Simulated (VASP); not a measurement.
# Sc4Hg11 (a cell with a defect) in VASP: a series of runs

One crystal, Sc4Hg11 (a cell with a defect), is run at these levels: PBE; tasks: single point.

Program: VASP 6.6.1. These are calculated values, not measurements. Logs are shortened: lines on timing, memory, paths and dates and some standing lists are left out, and cuts for length are marked.

## Step 1: The structure

The cell holds a defect, 15 atoms: a = 6.325 Å, b = 6.325 Å, c = 9.458 Å, α = 90.00°, β = 90.00°, γ = 120.00°.

## Step 2: Single point, PBE

INCAR reads:

```
SYSTEM = Sc4Hg11
ALGO = Fast ; EDIFF = 1E-6
ENCUT = 520 ; GGA = PE
ISIF = 2 ; ISMEAR = 0
LASPH = .True. ; LCHARG = .False.
LREAL = Auto ; LWAVE = .False.
NBANDS = 101 ; NELM = 100
PREC = Accurate ; SIGMA = 0.1
```

KPOINTS reads:

```
k-points
0
Gamma
  3 3 2
  0 0 0
```

POSCAR reads:

```
Sc4Hg11
1.0
    6.3245860000      0.0000000000      0.0000000000
   -3.1622930000      5.4772560000      0.0000000000
    0.0000000000      0.0000000000      9.4575840000
Hg Sc
11 4
Direct
    0.9720196757      0.8354478958      0.1247591351
    0.1909141982      0.8264649306      0.3831774584
    0.1690347938      0.3174231769      0.3574380095
    0.7942282551      0.2026469093      0.1247598752
    0.6696104303      0.8320211799      0.3682676252
    0.8354243013      0.6631320501      0.6247574433
    0.1909017801      0.8264483165      0.8663434552
    0.3395856250      0.1718668983      0.6247623072
    0.1690467125      0.3174217163      0.8920879793
    0.8324761657      0.1746960522      0.6247601925
    0.6696150615      0.8320301260      0.8812508565
    0.3362740509      0.6695683021      0.1247605097
    0.6573544752      0.3505987305      0.3671485233
    0.3442316466      0.6480135309      0.6247607211
    0.6573588487      0.3506014691      0.8823704870
```

Potentials or basis: VASP PAW PBE potentials, release 64 (Hg, Sc_sv).

Launch:

```bash
cat potpaw_PBE.64/Hg/POTCAR potpaw_PBE.64/Sc_sv/POTCAR > POTCAR
mpirun -np 1 vasp_std > vasp.out
```

OUTCAR:

```text
SYSTEM = Sc4Hg11
   EDIFF = 1E-6
   ENCUT = 520
   GGA = PE
   ISIF = 2
   ISMEAR = 0
   LASPH = .True.
   LREAL = Auto
   NELM = 100
   PREC = Accurate

 ion  position               nearest neighbor table
   1  0.972  0.835  0.125-   7 2.82   2 2.82  12 2.97  11 2.99   5 2.99   4 3.04   9 3.45   3 3.45
                            15 3.54  13 3.54   4 3.58  12 3.61
   2  0.191  0.826  0.383-   1 2.82  14 2.92  12 2.95   8 2.97   6 3.00   5 3.01  13 3.15   3 3.16
                             3 3.19  13 3.21   5 3.32
   3  0.169  0.317  0.357-  12 2.93  13 2.99   4 3.04   8 3.07  14 3.11   5 3.12  10 3.13   2 3.16
                             2 3.19   5 3.21  13 3.35   1 3.45
   4  0.794  0.203  0.125-  13 2.77  15 2.77   3 3.04   9 3.04   1 3.04  11 3.09   5 3.09  12 3.16
                            12 3.22   1 3.58
   5  0.670  0.832  0.368-  12 2.94   1 2.99  13 3.01  14 3.01   2 3.01   6 3.04  10 3.07   4 3.09
                             3 3.12   3 3.21   2 3.32  13 3.32
   6  0.835  0.663  0.625-  13 2.98  15 2.98   2 3.00   7 3.00   5 3.04  11 3.04  14 3.06  10 3.08
                             8 3.12   8 3.20  10 3.24  14 3.27
   7  0.191  0.826  0.866-   1 2.82  14 2.92  12 2.95   8 2.97   6 3.00  11 3.01  15 3.15   9 3.16
                             9 3.19  15 3.21  11 3.32
   8  0.340  0.172  0.625-   2 2.97   7 2.97  15 3.00  14 3.00  13 3.00   9 3.07   3 3.07  10 3.11
                             6 3.12   6 3.20  10 3.22  14 3.33
   9  0.169  0.317  0.892-  12 2.93  15 2.99   4 3.04   8 3.07  14 3.11  11 3.12  10 3.13   7 3.16
                             7 3.19  11 3.21  15 3.35   1 3.45
  10  0.832  0.175  0.625-  11 3.07   5 3.07   6 3.08  15 3.10  13 3.10   8 3.11  14 3.12   3 3.13
                             9 3.13   8 3.22  14 3.22   6 3.24
  11  0.670  0.832  0.881-  12 2.94   1 2.99  15 3.01  14 3.01   7 3.01   6 3.04  10 3.07   4 3.09
                             9 3.12   9 3.21   7 3.32  15 3.32
  12  0.336  0.670  0.125-   9 2.93   3 2.93   5 2.94  11 2.94   7 2.95   2 2.95   1 2.97   4 3.16
                             4 3.22   1 3.61
  13  0.657  0.351  0.367-   4 2.77   6 2.98   3 2.99   8 3.00   5 3.01  10 3.10   2 3.15   2 3.21
                             5 3.32   3 3.35   1 3.54
  14  0.344  0.648  0.625-   7 2.92   2 2.92   8 3.00  11 3.01   5 3.01   6 3.06   3 3.11   9 3.11
                            10 3.12  10 3.22   6 3.27   8 3.33
  15  0.657  0.351  0.882-   4 2.77   6 2.98   9 2.99   8 3.00  11 3.01  10 3.10   7 3.15   7 3.21
                            11 3.32   9 3.35   1 3.54

  LATTYP: Found a hexagonal cell.
 ALAT       =     6.3245860000
 C/A-ratio  =     1.4953680763

  Lattice vectors:

 A1 = (   6.3245860000,   0.0000000000,   0.0000000000)
 A2 = (  -3.1622930000,   5.4772560000,   0.0000000000)
 A3 = (   0.0000000000,   0.0000000000,   9.4575840000)

Analysis of symmetry for initial positions (statically):
=====================================================================
 Subroutine PRICEL returns:
 Original cell was already a primitive cell.

 Routine SETGRP: Setting up the symmetry group for a
 hexagonal supercell.

 Subroutine GETGRP returns: Found  1 space group operations
 (whereof  1 operations were pure point group operations)
 out of a pool of 24 trial point group operations.

The static configuration has the point symmetry C_1 .

Analysis of symmetry for dynamics (positions and initial velocities):
=====================================================================
 Subroutine PRICEL returns:
 Original cell was already a primitive cell.

 Routine SETGRP: Setting up the symmetry group for a
 hexagonal supercell.

 Subroutine GETGRP returns: Found  1 space group operations
 (whereof  1 operations were pure point group operations)
 out of a pool of 24 trial point group operations.

The dynamic configuration has the point symmetry C_1 .

 Subroutine INISYM returns: Found  1 space group operations
 (whereof  1 operations are pure point group operations),
 and found     1 'primitive' translations

----------------------------------------------------------------------------------------

                                     Primitive cell

  volume of cell :     327.6237

  direct lattice vectors                    reciprocal lattice vectors
     6.324586000  0.000000000  0.000000000     0.158113116  0.091286586  0.000000000
    -3.162293000  5.477256000  0.000000000     0.000000000  0.182573172  0.000000000
     0.000000000  0.000000000  9.457584000     0.000000000  0.000000000  0.105735249

  length of vectors
[... 62 lines left out ...]

 Following reciprocal coordinates:
            Coordinates               Weight
  0.000000  0.000000  0.000000      1.000000
  0.333333 -0.000000  0.000000      2.000000
  0.000000  0.333333  0.000000      2.000000
 -0.333333  0.333333  0.000000      2.000000
  0.333333  0.333333  0.000000      2.000000
  0.000000  0.000000  0.500000      1.000000
  0.333333 -0.000000  0.500000      2.000000
  0.000000  0.333333  0.500000      2.000000
 -0.333333  0.333333  0.500000      2.000000
  0.333333  0.333333  0.500000      2.000000
   k-points           NKPTS =     10   k-points in BZ     NKDIM =     10   number of bands    NBANDS=    101
   number of dos      NEDOS =    301   number of ions     NIONS =     15
   total plane-waves  NPLWV = 161280
   dimension x,y,z NGX =    48 NGY =   48 NGZ =   70
   dimension x,y,z NGXF=    96 NGYF=   96 NGZF=  140
   ions per type =              11   4
   NGX,Y,Z   is equivalent  to a cutoff of  12.62, 12.62, 12.30 a.u.
   NGXF,Y,Z  is equivalent  to a cutoff of  25.23, 25.23, 24.61 a.u.
 SYSTEM =  Sc4Hg11
   PREC   = accura    normal or accurate (medium, high low for compatibility)
   ISTART =      0    job   : 0-new  1-cont  2-samecut
   ICHARG =      2    charge: 1-file 2-atom 10-const
   ISPIN  =      1    spin polarized calculation?
   LNONCOLLINEAR =      F non collinear calculations
   LSORBIT =      F    spin-orbit coupling
   LASPH  =      T    aspherical Exc in radial PAW
   ENCUT  =  520.0 eV  38.22 Ry    6.18 a.u.  11.76 11.76 17.58*2*pi/ulx,y,z
   NELM   =    100;   NELMIN=  2; NELMDL= -5     # of ELM steps
   EDIFF  = 0.1E-05   stopping-criterion for ELM
   LREAL  =      T    real-space projection
   EDIFFG = 0.1E-04   stopping-criterion for IOM
   NSW    =      0    number of steps for IOM
   IBRION =     -1    ionic relax: 0-MD 1-quasi-New 2-CG
   NFREE  =      0    steps in history (QN), initial steepest desc. (CG)
   ISIF   =      2    stress and relaxation
   ISYM   =      2    0-nonsym 1-usesym 2-fastsym
   POTIM  = 0.5000    time-step for ionic-motion
   TEBEG  =    0.0;   TEEND  =   0.0 temperature during run
   PSTRESS=    0.0 pullay stress
   NELECT =     176.0000    total number of electrons
   NUPDOWN=      -1.0000    fix difference up-down
   EMIN   =  10.00;   EMAX   =-10.00  energy-range for DOS
   EFERMI =   0.00;   METHOD = LEGACY
   ISMEAR =     0;   SIGMA  =   0.10  broadening in eV -4-tet -1-fermi 0-gaus
   EFERMI_NEDOS =   21; number of points for ismear=-14 and -15
   IALGO  =     68    algorithm
   IMIX   =      4    mixing-type and parameters
     AMIX     =   0.40;   BMIX     =  1.00
     AMIX_MAG =   1.60;   BMIX_MAG =  1.00
  volume/ion in A,a.u.               =      21.84       147.39
  Fermi-wavevector in a.u.,A,eV,Ry     =   1.330824  2.514893 24.097174  1.771092
  Thomas-Fermi vector in A             =   2.459882
   LORBIT       =      0    0 simple, 1 ext, 2 COOP (PROOUT), +10 PAW based schemes
   GGA     = PE    functional components
   LHFCALC =     F    Hartree Fock is set to
   AEXX    =    0.0000 exact exchange contribution
   IVDW    =     0    specifies the selected vdW correction
   LEPSILON=     F    determine dielectric tensor
   LRPA    =     F    only Hartree local field effects (RPA)
 non-spin polarized calculation
 RMM-DIIS sequential band-by-band and
 Gauss-broadening in eV      SIGMA  =   0.10
  energy-cutoff  :      520.00
  volume of cell :      327.62
 maximum number of plane-waves:      8856
   NGX = 23   NGY = 23   NGZ = 35

 number of electron     175.9999998 magnetization

 Free energy of the ion-electron system (eV)
  ---------------------------------------------------
  ext. energy  EPLUGINS =         0.00000000
  ---------------------------------------------------
  free energy    TOTEN  =       -29.35566083 eV

  energy without entropy =      -29.29130881  energy(sigma->0) =      -29.32348482

 E-fermi :   4.0166     XC(G=0): -11.0174

 val. band max:        4.0140787926   @ k =  -0.3333   0.3333   0.5000
 cond. band min:       4.0247760454   @ k =   0.3333  -0.0000   0.0000
 fundamental gap:      0.0106972528
 Fermi energy:         4.0165796250

 k-point     1 :       0.0000    0.0000    0.0000
  band No.  band energies     occupation
      1     -46.2234      2.00000
      2     -46.2232      2.00000
      3     -46.2082      2.00000
      4     -46.1970      2.00000
      5     -24.9189      2.00000
      6     -24.9153      2.00000
[... 1019 lines left out ...]
     99       5.7349      0.00000
    100       5.9069      0.00000
 [bands above 100 left out]

------------------------ aborting loop because EDIFF is reached ----------------------------------------

  FORCE on cell =-STRESS in cart. coord.  units (eV):
  Direction    XX          YY          ZZ          XY          YZ          ZX
  --------------------------------------------------------------------------------------
  -------------------------------------------------------------------------------------
  Total        8.2457132      7.2917629     11.1916992     -1.1123438      0.0034321     -0.0055414
  in kB       40.3239862     35.6588859     54.7307326     -5.4396915      0.0167840     -0.0270989
  external PRESSURE =      43.5712016 kB  Pullay stress =       0.0000000 kB

 VOLUME and BASIS-vectors are now :
 -----------------------------------------------------------------------------
  energy-cutoff  :      520.00
  volume of cell :      327.62
      direct lattice vectors                 reciprocal lattice vectors
     6.324586000  0.000000000  0.000000000     0.158113116  0.091286586  0.000000000
    -3.162293000  5.477256000  0.000000000     0.000000000  0.182573172  0.000000000
     0.000000000  0.000000000  9.457584000     0.000000000  0.000000000  0.105735249

 POSITION                                       TOTAL-FORCE (eV/Angst)
 -----------------------------------------------------------------------------------
      3.50569      4.57596      1.17992        -0.220530     -0.473577      0.000369
     -1.40607      4.52676      3.62393         0.027145      0.073710     -0.008385
      0.06529      1.73861      3.38050         0.035199      0.003924     -0.034877
      4.38234      1.10995      1.17993         0.029979     -0.002462      0.000171
      1.60391      4.55719      3.48292        -0.029176      0.032580      0.078482
      3.18669      3.63214      5.90870         0.031147      0.036917     -0.000204
     -1.40610      4.52667      8.19352         0.028200      0.075573      0.008806
      1.60425      0.94136      5.90874         0.009262      0.033379     -0.000718
      0.06537      1.73860      8.43700         0.035382      0.002221      0.034759
      4.71263      0.95686      5.90872        -0.002005      0.062374      0.000706
      1.60392      4.55724      8.33450        -0.030473      0.031934     -0.080068
      0.00942      3.66740      1.17993         0.040962      0.034488      0.001130
      3.04880      1.92032      3.47234         0.028056      0.037790     -0.001440
      0.12791      3.54934      5.90873        -0.010554      0.012682     -0.000102
      3.04882      1.92033      8.34509         0.027406      0.038466      0.001372
 -----------------------------------------------------------------------------------
    total drift:                                0.003601     -0.001454     -0.001374

  FREE ENERGIE OF THE ION-ELECTRON SYSTEM (eV)
  ---------------------------------------------------
  free  energy   TOTEN  =       -29.3556608283 eV

  energy  without entropy=      -29.2913088134  energy(sigma->0) =      -29.32348482
```

Run time: 5.1 min. Hardware: 1 thread of Intel Xeon 6975P-C (Granite Rapids), shared host; peak memory 0.51 GiB.

What came out:

| Item | Value |
| --- | --- |
| Free energy | -29.3557 eV |
| Pressure | 4.4 GPa |
| Largest force | 0.522 eV/Å |
| Band gap on the k mesh | none (metal or under the smearing width) |

Forces in eV/Å, atoms in the order of the input:
```
Hg  -0.221 -0.474  0.000
Hg   0.027  0.074 -0.008
Hg   0.035  0.004 -0.035
Hg   0.030 -0.002  0.000
Hg  -0.029  0.033  0.078
Hg   0.031  0.037  0.000
Hg   0.028  0.076  0.009
Hg   0.009  0.033 -0.001
Hg   0.035  0.002  0.035
Hg  -0.002  0.062  0.001
Hg  -0.030  0.032 -0.080
Sc   0.041  0.034  0.001
Sc   0.028  0.038 -0.001
Sc  -0.011  0.013  0.000
Sc   0.027  0.038  0.001
```

Caveat: the k mesh is coarse (spacing up to 0.38 Å⁻¹), so the values aren't converged. Spin-orbit coupling is left out, which matters for the levels of Hg.

## Step 3: Single point, PBE

INCAR reads:

```
SYSTEM = Sc4Hg11
PREC = Accurate
ENCUT = 520
EDIFF = 1E-6
ISMEAR = 0
SIGMA = 0.1
LREAL = Auto
LASPH = .True.
NELM = 100
ALGO = Fast
ISIF = 2
LWAVE = .False.
LCHARG = .False.
GGA = PE
NBANDS = 101
```

KPOINTS reads:

```
regular mesh
0
Gamma
  3 3 2
  0 0 0
```

POSCAR reads:

```
Sc4Hg11
1.0
    6.3245860000      0.0000000000      0.0000000000
   -3.1622930000      5.4772560000      0.0000000000
    0.0000000000      0.0000000000      9.4575840000
Hg Sc
11 4
Direct
    0.8131335760      0.6528677864      0.1247317497
    0.1760479301      0.8503918751      0.3607284905
    0.1760172283      0.3285982981      0.3607952094
    0.8134795054      0.1631243820      0.1247810223
    0.6608472358      0.8317082495      0.3795858435
    0.8427763177      0.6638554050      0.6247883180
    0.1759621719      0.8503095346      0.8887669409
    0.3371435894      0.1699506103      0.6247565975
    0.1760790383      0.3285650698      0.8887415644
    0.8425681848      0.1814569193      0.6247646333
    0.6607491186      0.8319335448      0.8699257654
    0.3346522787      0.6687786731      0.1247629416
    0.6608215107      0.3318033702      0.3698443493
    0.3315767340      0.6670968091      0.6247273088
    0.6608622672      0.3318358682      0.8797084964
```

Potentials or basis: VASP PAW PBE potentials, release 64 (Hg, Sc_sv).

Launch:

```bash
cat potpaw_PBE.64/Hg/POTCAR potpaw_PBE.64/Sc_sv/POTCAR > POTCAR
mpirun -np 1 vasp_std > vasp.out
```

Run time: 5.1 min. Hardware: 1 thread of Intel Xeon 6975P-C (Granite Rapids), shared host; peak memory 0.52 GiB.

It converged, with:

* Free energy: -29.8868 eV
* Pressure: 3.8 GPa
* Largest force: 0.020 eV/Å
* Band gap on the k mesh: none (metal or under the smearing width)

Forces in eV/Å, atoms in the order of the input:
```
Hg   0.000 -0.007  0.001
Hg   0.014 -0.008 -0.011
Hg   0.001  0.014 -0.011
Hg  -0.009  0.004 -0.001
Hg  -0.004 -0.001  0.005
Hg   0.006 -0.009  0.001
Hg   0.014 -0.007  0.010
Hg   0.010  0.005  0.000
Hg   0.000  0.015  0.011
Hg  -0.004  0.012 -0.001
Hg  -0.003 -0.004 -0.005
Sc  -0.010 -0.005  0.000
Sc  -0.004 -0.003  0.002
Sc  -0.005 -0.002  0.001
Sc  -0.006 -0.004 -0.003
```

Stress tensor (GPa, compression positive):
```
 3.26 -0.05  0.00
-0.05  3.31  0.00
 0.00  0.00  4.92
```

Levels at points of the mesh, in eV from the Fermi level:
```tsv
k point	band 86	band 87	band 88	band 89	band 90	band 91
(0.00, 0.00, 0.00)	-1.19	-1.15	-0.80	-0.62	-0.59	-0.06
(0.00, 0.00, 0.50)	-1.28	-0.93	-0.23	-0.04	0.01	0.07
```

Caveat: the k mesh is coarse (spacing up to 0.38 Å⁻¹), so the values aren't converged. The run has no spin-orbit coupling, so splittings on Hg are missing.
